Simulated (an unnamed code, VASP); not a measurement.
## Si19O32 (amorphous SiO1.7): VASP beside the unnamed code

One calculation is typed for both programs; each brings its own data sets. How far apart do they land? Of the first pair: The structure shown is the start of the unnamed-code relaxation below; VASP solves that cell, so the two are compared at the walk's first step.

Program: the unnamed code. Level of theory: plane waves, with VASP 6.6.1 beside it; PBEsol. Results are calculated unless marked as measured.

### Step 1. Set-up

The cell holds 153 atoms: 57 Si and 96 O. Its edges and angles: a = 13.312 Å, b = 13.312 Å, c = 13.312 Å, α = 90.0°, β = 90.0°, γ = 90.0°. It derives from Si57O97 (amorphous SiO1.7). As first built, before any earlier steps moved the atoms or strained the cell (in the runner's words): 154 atoms (57 Si, 97 O) placed at random at 2.22 g/cm^3, melted at 5000 K for 10 ps at fixed volume with the Tersoff Si-O potential (Munetoh et al., Comput. Mater. Sci. 39, 334 (2007)). Quenched from 5000 K to 100 K at 1000 K/ps and fixed volume, held 5 ps. Nearest the centre at fractional (0.744, 0.634, 0.008): Si56 at 1.78 Å, Si33 at 1.79 Å, Si37 at 1.94 Å, O84 at 2.54 Å, O122 at 2.61 Å, O114 at 2.63 Å, O149 at 2.67 Å, O150 at 2.75 Å.

### Step 2. The unnamed code: relaxation, PBEsol

The unnamed code runs on its PAW soft_1 files.

The two programs are compared at the cell with which this relaxation starts, whose forces are those of its first step.

Input file input.yaml:

```yaml
crystal:
  lattice:
    - [13.3125, 0.0, 0.0]
    - [0.0, 13.3125, 0.0]
    - [0.0, 0.0, 13.3125]
  atoms:
    - { symbol: Si, position: [0.17408, 0.12016, 0.97796] }
    - { symbol: Si, position: [0.67183, 0.47419, 0.24341] }
[... 3 atom lines left out ...]
    - { symbol: Si, position: [0.79296, 0.7247, 0.3277] }
[... 3 atom lines left out ...]
    - { symbol: Si, position: [0.8603, 0.75027, 0.79715] }
[... 3 atom lines left out ...]
    - { symbol: Si, position: [0.46546, 0.57459, 0.99476] }
[... 12 atom lines left out ...]
    - { symbol: Si, position: [0.81776, 0.34353, 0.92365] }
    - { symbol: Si, position: [0.89864, 0.892, 0.09001] }
    - { symbol: Si, position: [0.03159, 0.56412, 0.10027] }
[... 2 atom lines left out ...]
    - { symbol: Si, position: [0.93376, 0.41802, 0.73137] }
    - { symbol: Si, position: [0.68827, 0.54269, 0.92615] }
[... 3 atom lines left out ...]
    - { symbol: Si, position: [0.78606, 0.58891, 0.13944] }
[... 3 atom lines left out ...]
    - { symbol: Si, position: [0.75305, 0.5675, 0.69905] }
[... 6 atom lines left out ...]
    - { symbol: Si, position: [0.50832, 0.78848, 0.89421] }
[... 2 atom lines left out ...]
    - { symbol: Si, position: [0.57009, 0.97232, 0.0124] }
[... 4 atom lines left out ...]
    - { symbol: Si, position: [0.75561, 0.75267, 0.94751] }
[... 4 atom lines left out ...]
    - { symbol: O, position: [0.99054, 0.52973, 0.74973] }
[... 1 atom line left out ...]
    - { symbol: O, position: [0.68223, 0.5739, 0.80722] }
    - { symbol: O, position: [0.43195, 0.58387, 0.11107] }
[... 4 atom lines left out ...]
    - { symbol: O, position: [0.81133, 0.46425, 0.71915] }
    - { symbol: O, position: [0.07663, 0.52512, 0.21611] }
    - { symbol: O, position: [0.90891, 0.3625, 0.84372] }
[... 7 atom lines left out ...]
    - { symbol: O, position: [0.39706, 0.48933, 0.94003] }
[... 3 atom lines left out ...]
    - { symbol: O, position: [0.71027, 0.81445, 0.34467] }
    - { symbol: O, position: [0.76357, 0.45154, 0.95542] }
[... 2 atom lines left out ...]
    - { symbol: O, position: [0.56985, 0.43262, 0.18977] }
[... 3 atom lines left out ...]
    - { symbol: O, position: [0.91148, 0.74707, 0.33485] }
[... 2 atom lines left out ...]
    - { symbol: O, position: [0.50104, 0.90232, 0.93878] }
[... 1 atom line left out ...]
    - { symbol: O, position: [0.83084, 0.66229, 0.71561] }
[... 10 atom lines left out ...]
    - { symbol: O, position: [0.74205, 0.37204, 0.24601] }
[... 2 atom lines left out ...]
    - { symbol: O, position: [0.46706, 0.68904, 0.95062] }
    - { symbol: O, position: [0.98065, 0.77963, 0.8116] }
[... 1 atom line left out ...]
    - { symbol: O, position: [0.07246, 0.68215, 0.10237] }
    - { symbol: O, position: [0.8123, 0.81688, 0.03852] }
[... 2 atom lines left out ...]
    - { symbol: O, position: [0.68867, 0.96353, 0.97513] }
[... 1 atom line left out ...]
    - { symbol: O, position: [0.97497, 0.92414, 0.99822] }
    - { symbol: O, position: [0.96953, 0.83735, 0.17324] }
[... 1 atom line left out ...]
    - { symbol: O, position: [0.58014, 0.53039, 0.97742] }
[... 3 atom lines left out ...]
    - { symbol: O, position: [0.65288, 0.51667, 0.36005] }
[... 3 atom lines left out ...]
    - { symbol: O, position: [0.13071, 0.72816, 0.92554] }
[... 1 atom line left out ...]
    - { symbol: O, position: [0.80514, 0.84687, 0.74947] }
[... 2 atom lines left out ...]
    - { symbol: O, position: [0.86454, 0.29541, 0.03408] }
[... 5 atom lines left out ...]
    - { symbol: O, position: [0.84108, 0.98556, 0.15318] }
[... 3 atom lines left out ...]
    - { symbol: O, position: [0.77084, 0.68593, 0.21214] }
[... 2 atom lines left out ...]
    - { symbol: O, position: [0.55002, 0.92254, 0.12235] }
    - { symbol: O, position: [0.63814, 0.76951, 0.90406] }
    - { symbol: O, position: [0.90478, 0.5672, 0.11851] }
[... 2 atom lines left out ...]
    - { symbol: O, position: [0.62495, 0.85934, 0.6421] }
kpoints:
  mp_grid: { grid: [1, 1, 1] }
hamiltonian:
  xc: pbesol
  pseudopotentials: { kind: paw, paw: { folder: soft_1 }, xc_functional: pbe }
scf:
  occupations: { method: fermi_dirac, width: 0.025 }
output:
  forces: true
  eigenvalues: true
relax:
  f_tol: 0.05
  max_steps: 90
```

Started as:

```bash
$ dft run input.yaml --threads 8 --pin off --max-ram 15872MiB --backend cpu --events-out ev --progress --plain --runs-dir out
```

Numbers of over 12 decimals in the logs are rounded to 6 here.

The program printed:

```text
Engine: dft, aarch64-unknown-linux-gnu
Pseudopotentials: kind: paw
Pseudopotential: Si, paw, valence charge 4, recommended cutoff 420 eV (normal), soft_1/Si.paw
Pseudopotential: O, paw, valence charge 6, recommended cutoff 420 eV (normal), soft_1/O.paw
Functional definition: PBEsol
  exchange = pbesol_x
  correlation = pbesol_c
Crystal: 153 atoms, lattice volume = 2359.277 Å³
Basis set: ecut = 420 eV, 46297 PW (Γ), exchange–correlation on 180×180×180 points (8 copies of the dense FFT grid, shifted against one another)
Bands: 555, of which v1, the nominal top of the filled ones, is band 402 counted from 1 (401 counted from 0)
Symmetry: 1 space group operations
Space group: P1 (ITA 1), of the structure as read, at distance tolerance 1.3e-4 Å
k-points: 1
Non-local potential: Si, projectors of the file, l = 0: 2, l = 1: 2, l = 2: 1
Non-local potential: O, projectors of the file, l = 0: 2, l = 1: 2, l = 2: 1
PAW form: soft (Blöchl's): semilocal exchange-correlation on the pseudo side does not see the compensation charge
PAW frozen core: Si, regenerated for the run's functional, and the local potential with it (the file was generated under x = pbe(κ = 0.804, μ = 0.219515), c = pbe(β = 0.066725))
PAW frozen core: O, regenerated for the run's functional, and the local potential with it (the file was generated under x = pbe(κ = 0.804, μ = 0.219515), c = pbe(β = 0.066725))
PAW one-centre angular grid: Si, 110 points (default); XC on 64 Gauss nodes
PAW one-centre angular grid: O, 110 points (default); XC on 64 Gauss nodes
Initial density: superposition of atomic densities (chi_scale 0.1, normalization cell, long waves kept (reshape's long-wave potential 0.46 eV rms))
Initial wavefunctions: pseudopotential atomic-orbital guess
Functional: x = pbesol(κ = 0.804, μ = 0.123457), c = pbesol(β = 0.046)
SCF iter   1: F=—  HF=-89444.120545 eV  |F-HF|=—  |Δ(HF+E_count)|=         —  Δρ=9.87e-2  dr2=2.23e2  ethr=3.10e-3  ⟨swp⟩=6.0  Hψ=2501  notcnv=0  defer=98
preconditioner: auto → Resta (q_TF=auto, 2.280 Å⁻¹)  ε∞=2.9  [insulator: Δε(μ)=1.372 eV  Ē_g=15.860 eV  σ=0.025 eV  W_gap=1.00  n_scr=460 (ndim 8)  ℏωp=21.7 eV  f_vac=0.122  D(μ)=0.00/eV (n_scr^D=0)  ε∞_Penn≈2.9]
SCF iter   2: F=—  HF=-89387.097838 eV  |F-HF|=—  |Δ(HF+E_count)|=    5.70e1  Δρ=3.93e-2  dr2=1.94e1  ethr=3.10e-3  ⟨swp⟩=4.0  Hψ=1361  notcnv=0  defer=146
SCF iter   3: F=—  HF=-89383.829045 eV  |F-HF|=—  |Δ(HF+E_count)|=    3.27e0  Δρ=1.81e-2  dr2=5.83e0  ethr=2.41e-3  ⟨swp⟩=2.0  Hψ=653  notcnv=0  defer=146
SCF iter   4: F=—  HF=-89383.293811 eV  |F-HF|=—  |Δ(HF+E_count)|=   5.35e-1  Δρ=5.90e-3  dr2=6.73e-1  ethr=7.26e-4  ⟨swp⟩=4.0  Hψ=731  notcnv=0  defer=146
SCF iter   5: F=—  HF=-89383.203905 eV  |F-HF|=—  |Δ(HF+E_count)|=   8.99e-2  Δρ=1.51e-3  dr2=6.40e-2  ethr=8.38e-5  ⟨swp⟩=2.0  Hψ=953  notcnv=0  defer=148
SCF iter   6: F=—  HF=-89383.273906 eV  |F-HF|=—  |Δ(HF+E_count)|=   7.00e-2  Δρ=1.03e-3  dr2=2.36e-2  ethr=7.95e-6  ⟨swp⟩=3.0  Hψ=731  notcnv=0  defer=148
SCF iter   7: F=—  HF=-89383.280037 eV  |F-HF|=—  |Δ(HF+E_count)|=   6.13e-3  Δρ=2.71e-4  dr2=2.53e-3  ethr=2.94e-6  ⟨swp⟩=3.0  Hψ=949  notcnv=0  defer=148
SCF iter   8: F=—  HF=-89383.283095 eV  |F-HF|=—  |Δ(HF+E_count)|=   3.06e-3  Δρ=1.10e-4  dr2=3.48e-4  ethr=3.15e-7  ⟨swp⟩=3.0  Hψ=717  notcnv=0  defer=148
SCF iter   9: F=—  HF=-89383.283593 eV  |F-HF|=—  |Δ(HF+E_count)|=   4.98e-4  Δρ=7.14e-5  dr2=1.14e-4  ethr=4.33e-8  ⟨swp⟩=2.0  Hψ=795  notcnv=0  defer=148
SCF iter  10: F=-89383.283655 eV  HF=-89383.283641 eV  |F-HF|=1.39e-5  |Δ(HF+E_count)|=   4.83e-5  Δρ=1.68e-5  dr2=8.46e-6  ethr=7.77e-9  ⟨swp⟩=15.0  Hψ=3964  notcnv=0
SCF 1 converged in 10 iterations: F = -89383.283655 eV  dr2 = 8.46e-6
  greatest PAW one-centre occupation: 0.867 electrons in one spin orbital (limit 2), on the O atom at site 91 (counted from 0), in its partial waves of l = 0
relax step   1: F+E_penalty+E_count = -89383.28365518 eV  Δ(F+E_penalty+E_count) = +0.000e0 eV  max|allowed force component| = 1.111e0 eV/Å  Δτ_max = 0.0000 Å  (10 SCF iters, dr2 threshold 6.25e-5 eV, accepted)
Initial density: handed on by an earlier stage of this run
Initial wavefunctions: those handed on with the density
iter 1 solved again at ethr=5.13e-5 eV; its pass at ethr=3.10e-3 eV (dr2=4.13e-1 eV) is discarded
SCF iter   1: F=—  HF=-89383.602126 eV  |F-HF|=—  |Δ(HF+E_count)|=         —  Δρ=4.45e-3  dr2=4.28e-1  ethr=5.13e-5  ⟨swp⟩=2.0  Hψ=1933  notcnv=0  defer=148
preconditioner: auto → Resta (q_TF=auto, 2.280 Å⁻¹)  ε∞=3.1  [insulator: Δε(μ)=0.357 eV  Ē_g=14.849 eV  σ=0.025 eV  W_gap=1.00  n_scr=460 (ndim 8)  ℏωp=21.7 eV  f_vac=0.191  D(μ)=0.13/eV (n_scr^D=0)  ε∞_Penn≈3.1]
SCF iter   2: F=—  HF=-89383.523347 eV  |F-HF|=—  |Δ(HF+E_count)|=   7.88e-2  Δρ=2.25e-3  dr2=6.80e-2  ethr=5.13e-5  ⟨swp⟩=4.0  Hψ=711  notcnv=0  defer=148
[...]
- { symbol: Si, position: [0.905120, 0.253224, 0.140728] }
    - { symbol: Si, position: [0.509330, 0.790496, 0.889313] }
    - { symbol: Si, position: [0.167496, 0.351534, 0.414429] }
    - { symbol: Si, position: [0.505207, 0.205842, 0.980102] }
    - { symbol: Si, position: [0.565946, 0.973675, 0.013831] }
    - { symbol: Si, position: [0.066586, 0.062772, 0.694311] }
    - { symbol: Si, position: [0.091972, 0.962264, 0.410790] }
    - { symbol: Si, position: [0.081380, 0.562504, 0.670003] }
    - { symbol: Si, position: [0.329434, 0.447012, 0.853165] }
    - { symbol: Si, position: [0.750834, 0.740273, 0.930910] }
    - { symbol: Si, position: [0.994999, 0.425568, 0.521061] }
    - { symbol: O, position: [0.689423, 0.995334, 0.780615] }
    - { symbol: O, position: [0.932173, 0.368796, 0.609170] }
    - { symbol: O, position: [0.496592, 0.042787, 0.269238] }
    - { symbol: O, position: [1.001826, 0.522288, 0.754549] }
    - { symbol: O, position: [0.966715, 0.026298, 0.629728] }
    - { symbol: O, position: [0.682306, 0.568603, 0.794625] }
    - { symbol: O, position: [0.435661, 0.576990, 0.102412] }
    - { symbol: O, position: [0.291632, 0.582836, 0.236120] }
    - { symbol: O, position: [0.803336, 0.192675, 0.207819] }
    - { symbol: O, position: [0.023262, 0.539403, 0.560356] }
    - { symbol: O, position: [0.348395, 0.944977, 0.176379] }
    - { symbol: O, position: [0.822385, 0.464693, 0.712475] }
    - { symbol: O, position: [0.096948, 0.509439, 0.210501] }
    - { symbol: O, position: [0.910554, 0.356958, 0.841657] }
    - { symbol: O, position: [0.727354, 0.146420, 0.908007] }
    - { symbol: O, position: [0.041450, 0.00577699, 0.802191] }
    - { symbol: O, position: [0.435633, 0.819324, 0.550125] }
    - { symbol: O, position: [0.696119, 0.301108, 0.594945] }
    - { symbol: O, position: [0.190036, 0.512421, 0.643850] }
    - { symbol: O, position: [0.154932, 0.032604, 0.183347] }
    - { symbol: O, position: [0.064366, 0.183196, 0.667339] }
    - { symbol: O, position: [0.415816, 0.485347, 0.929974] }
    - { symbol: O, position: [0.218888, 0.471405, 0.907437] }
    - { symbol: O, position: [0.975638, 0.411251, 0.402429] }
[...]
- { symbol: O, position: [0.106416, 0.216254, 0.266048] }
    - { symbol: O, position: [0.053014, 0.083182, 0.968303] }
    - { symbol: O, position: [0.545881, 0.924314, 0.123971] }
    - { symbol: O, position: [0.636381, 0.777507, 0.885737] }
    - { symbol: O, position: [0.918469, 0.558344, 0.142560] }
    - { symbol: O, position: [0.247740, 0.768486, 0.487240] }
    - { symbol: O, position: [0.348602, 0.515493, 0.754579] }
    - { symbol: O, position: [0.610389, 0.869237, 0.642522] }
```

Run time: 7.2 min. Hardware: 8 threads of Arm Neoverse V2, shared host; peak memory 3.4 GiB.

### Step 3. VASP: single point, PBEsol, start cell, pair 1

The same cell, functional, mesh and smearing now go to VASP, with its own data sets.

Lines of VASP's logs that name or quote its potential files are left out.

Input file INCAR:

```
SYSTEM = Si19O32
PREC = Accurate
ENCUT = 520
EDIFF = 1E-06
NELM = 120
ISMEAR = -1
SIGMA = 0.025
LREAL = Auto
ALGO = Normal
GGA = PS
NBANDS = 509
LORBIT = 11
LWAVE = .FALSE.
LCHARG = .FALSE.
ISIF = 2
LASPH = .TRUE.
GGA_COMPAT = .FALSE.
EFERMI = MIDGAP
```

Input file POSCAR:

```
Si19O32
1.0
   13.3125000000      0.0000000000      0.0000000000
    0.0000000000     13.3125000000      0.0000000000
    0.0000000000      0.0000000000     13.3125000000
Si O
57 96
Direct
    0.1740769953      0.1201577465      0.9779605634
    0.6718272300      0.4741934272      0.2434103286
[... 3 atom lines left out ...]
    0.7929615023      0.7247023474      0.3276995305
[... 3 atom lines left out ...]
    0.8602967136      0.7502723005      0.7971530516
[... 3 atom lines left out ...]
    0.4654572770      0.5745877934      0.9947568075
[... 12 atom lines left out ...]
    0.8177577465      0.3435267606      0.9236507042
    0.8986366197      0.8920037559      0.0900131455
    0.0315868545      0.5641164319      0.1002666667
[... 2 atom lines left out ...]
    0.9337615023      0.4180206573      0.7313727700
    0.6882704225      0.5426929577      0.9261521127
[... 3 atom lines left out ...]
    0.7860582160      0.5889126761      0.1394403756
[... 3 atom lines left out ...]
    0.7530516432      0.5674967136      0.6990497653
[... 6 atom lines left out ...]
    0.5083192488      0.7884769953      0.8942122066
[... 2 atom lines left out ...]
    0.5700882629      0.9723192488      0.0124018779
[... 4 atom lines left out ...]
    0.7556131455      0.7526685446      0.9475079812
[... 4 atom lines left out ...]
    0.9905427230      0.5297276995      0.7497314554
[... 1 atom line left out ...]
    0.6822309859      0.5738967136      0.8072187793
    0.4319474178      0.5838723005      0.1110685446
[... 4 atom lines left out ...]
    0.8113276995      0.4642478873      0.7191511737
    0.0766272300      0.5251230047      0.2161126761
    0.9089126761      0.3625014085      0.8437183099
[... 7 atom lines left out ...]
    0.3970629108      0.4893295775      0.9400262911
[... 3 atom lines left out ...]
    0.7102723005      0.8144525822      0.3446685446
    0.7635680751      0.4515380282      0.9554178404
[... 2 atom lines left out ...]
    0.5698478873      0.4326234742      0.1897690141
[... 3 atom lines left out ...]
    0.9114816901      0.7470723005      0.3348507042
[... 2 atom lines left out ...]
    0.5010403756      0.9023173709      0.9387793427
[... 1 atom line left out ...]
    0.8308431925      0.6622873239      0.7156131455
[... 10 atom lines left out ...]
    0.7420469484      0.3720413146      0.2460093897
[... 2 atom lines left out ...]
    0.4670572770      0.6890366197      0.9506178404
    0.9806497653      0.7796281690      0.8115981221
[... 1 atom line left out ...]
    0.0724582160      0.6821483568      0.1023699531
    0.8122967136      0.8168788732      0.0385201878
[... 2 atom lines left out ...]
    0.6886685446      0.9635305164      0.9751286385
[... 1 atom line left out ...]
    0.9749708920      0.9241389671      0.9982197183
    0.9695323944      0.8373483568      0.1732431925
[... 1 atom line left out ...]
    0.5801389671      0.5303887324      0.9774197183
[... 3 atom lines left out ...]
    0.6528826291      0.5166723005      0.3600525822
[... 3 atom lines left out ...]
    0.1307117371      0.7281577465      0.9255436620
[... 1 atom line left out ...]
    0.8051380282      0.8468732394      0.7494685446
[... 2 atom lines left out ...]
    0.8645408451      0.2954065728      0.0340807512
[... 5 atom lines left out ...]
    0.8410816901      0.9855624413      0.1531793427
[... 3 atom lines left out ...]
    0.7708394366      0.6859267606      0.2121389671
[... 2 atom lines left out ...]
    0.5500169014      0.9225389671      0.1223511737
    0.6381370892      0.7695098592      0.9040600939
    0.9047812207      0.5671962441      0.1185126761
[... 2 atom lines left out ...]
    0.6249464789      0.8593427230      0.6421032864
```

Input file KPOINTS:

```
Automatic mesh
0
Gamma
1 1 1
0 0 0
```

PAW data sets: Si and O (PBE family, release 64).

Started as:

```bash
$ export OMP_NUM_THREADS=3
$ mpirun -np 1 vasp_gam
```

The program printed:

```text
[banner, memory and clock lines left out]
running    1 mpi-ranks, on    1 nodes
[...]
Offloading initialized ...    1 GPUs detected
[...]
|                                                                             |
|               ----> ADVICE to this user running VASP <----                  |
|                                                                             |
|     You enforced a specific xc type in the INCAR file but a different       |
|     [... a line on the potential file left out ...]
|     I HOPE YOU KNOW WHAT YOU ARE DOING!                                     |
|                                                                             |

 LDA part: xc-table for (Slater+PW92), standard interpolation
 POSCAR, INCAR and KPOINTS ok, starting setup
[...]
entering main loop
       N       E                     dE             d eps       ncg     rms          rms(c)
DAV:   1     0.730152279083E+04    0.73015E+04   -0.45812E+05  1034   0.151E+03
DAV:   2    -0.590515403849E+03   -0.78920E+04   -0.75988E+04  1263   0.362E+02
DAV:   3    -0.131530136073E+04   -0.72479E+03   -0.71888E+03  1188   0.117E+02
DAV:   4    -0.133259441571E+04   -0.17293E+02   -0.17191E+02  1204   0.193E+01
[...]
DAV:  17    -0.118807415200E+04   -0.54198E-05   -0.94563E-05  1244   0.208E-02    0.123E-02
DAV:  18    -0.118807415533E+04   -0.33335E-05   -0.40017E-05  1188   0.112E-02    0.107E-02
DAV:  19    -0.118807415524E+04    0.89436E-07   -0.53392E-06  1140   0.423E-03
   1 F= -.11880742E+04 E0= -.11880742E+04  d E =-.554788E-05
```

From OUTCAR (step 3):

```text
  Total      -86.3491399    -23.1235261    -81.4861729     -7.9026197     -8.3977505    -16.3997177
  in kB      -58.6394294    -15.7031139    -55.3370039     -5.3666442     -5.7028860    -11.1369967
  external PRESSURE =     -43.2265157 kB  Pullay stress =       0.0000000 kB

 POSITION                                       TOTAL-FORCE (eV/Angst)
 -----------------------------------------------------------------------------------
      2.31740      1.59960     13.01910        -0.007784      0.004930     -0.060427
[...]
0.66440      0.09360     10.63200         0.010065     -0.010045      0.007631
      5.93260     10.83360      7.36980        -0.001790      0.024824      0.006035
      9.30500      3.84530      7.92040        -0.012275     -0.000066      0.023630
      2.38150      6.90680      8.54970         0.012967     -0.004963     -0.015268
      2.08850      0.44250      2.46040        -0.006339     -0.006095      0.017185
      0.86960      2.47400      8.92200        -0.016127      0.016768     -0.017145
      5.28590      6.51420     12.51410         0.024125     -0.016098      0.018835
      2.70550      6.20470     12.20490         0.022282      0.018382     -0.013860
     12.88180      5.49290      5.33490        -0.005442     -0.036004     -0.107929
     10.48750     12.76670      7.95530        -0.005697     -0.031762     -0.017106
      9.45550     10.84240      4.58840        -0.016943      0.051039      0.012280
     10.16500      6.01110     12.71900         0.050292     -0.013673      0.034174
[...]
-----------------------------------------------------------------------------------
    total drift:                               -0.006534     -0.018395      0.022670

  FREE ENERGIE OF THE ION-ELECTRON SYSTEM (eV)
  ---------------------------------------------------
  free  energy   TOTEN  =     -1188.0741552405 eV

  energy  without entropy=    -1188.0741496926  energy(sigma->0) =    -1188.07415247

[... 3 further parts left out ...]
[key lines of the parts left out:]
E-fermi :   3.1850
```

The run ends at a pressure of -4.32 GPa, with forces up to 1.3 eV/Å.

[end of part 1 of 2]

[Lines on the potential files, build, host, timing and source positions are cut from VASP's logs without a mark.]

[Logs are printed without paths, hosts, clocks, repeated set-up lines and the standing remarks that a program may print on its own settings, such as how far it seeks lower states.]

[Hosts, paths, dates, database ids (printed as entryN), source tags and the programs' standing remarks are cut or masked in the printed files.]

[VASP runs that did not converge can be left out without a line of their own.]
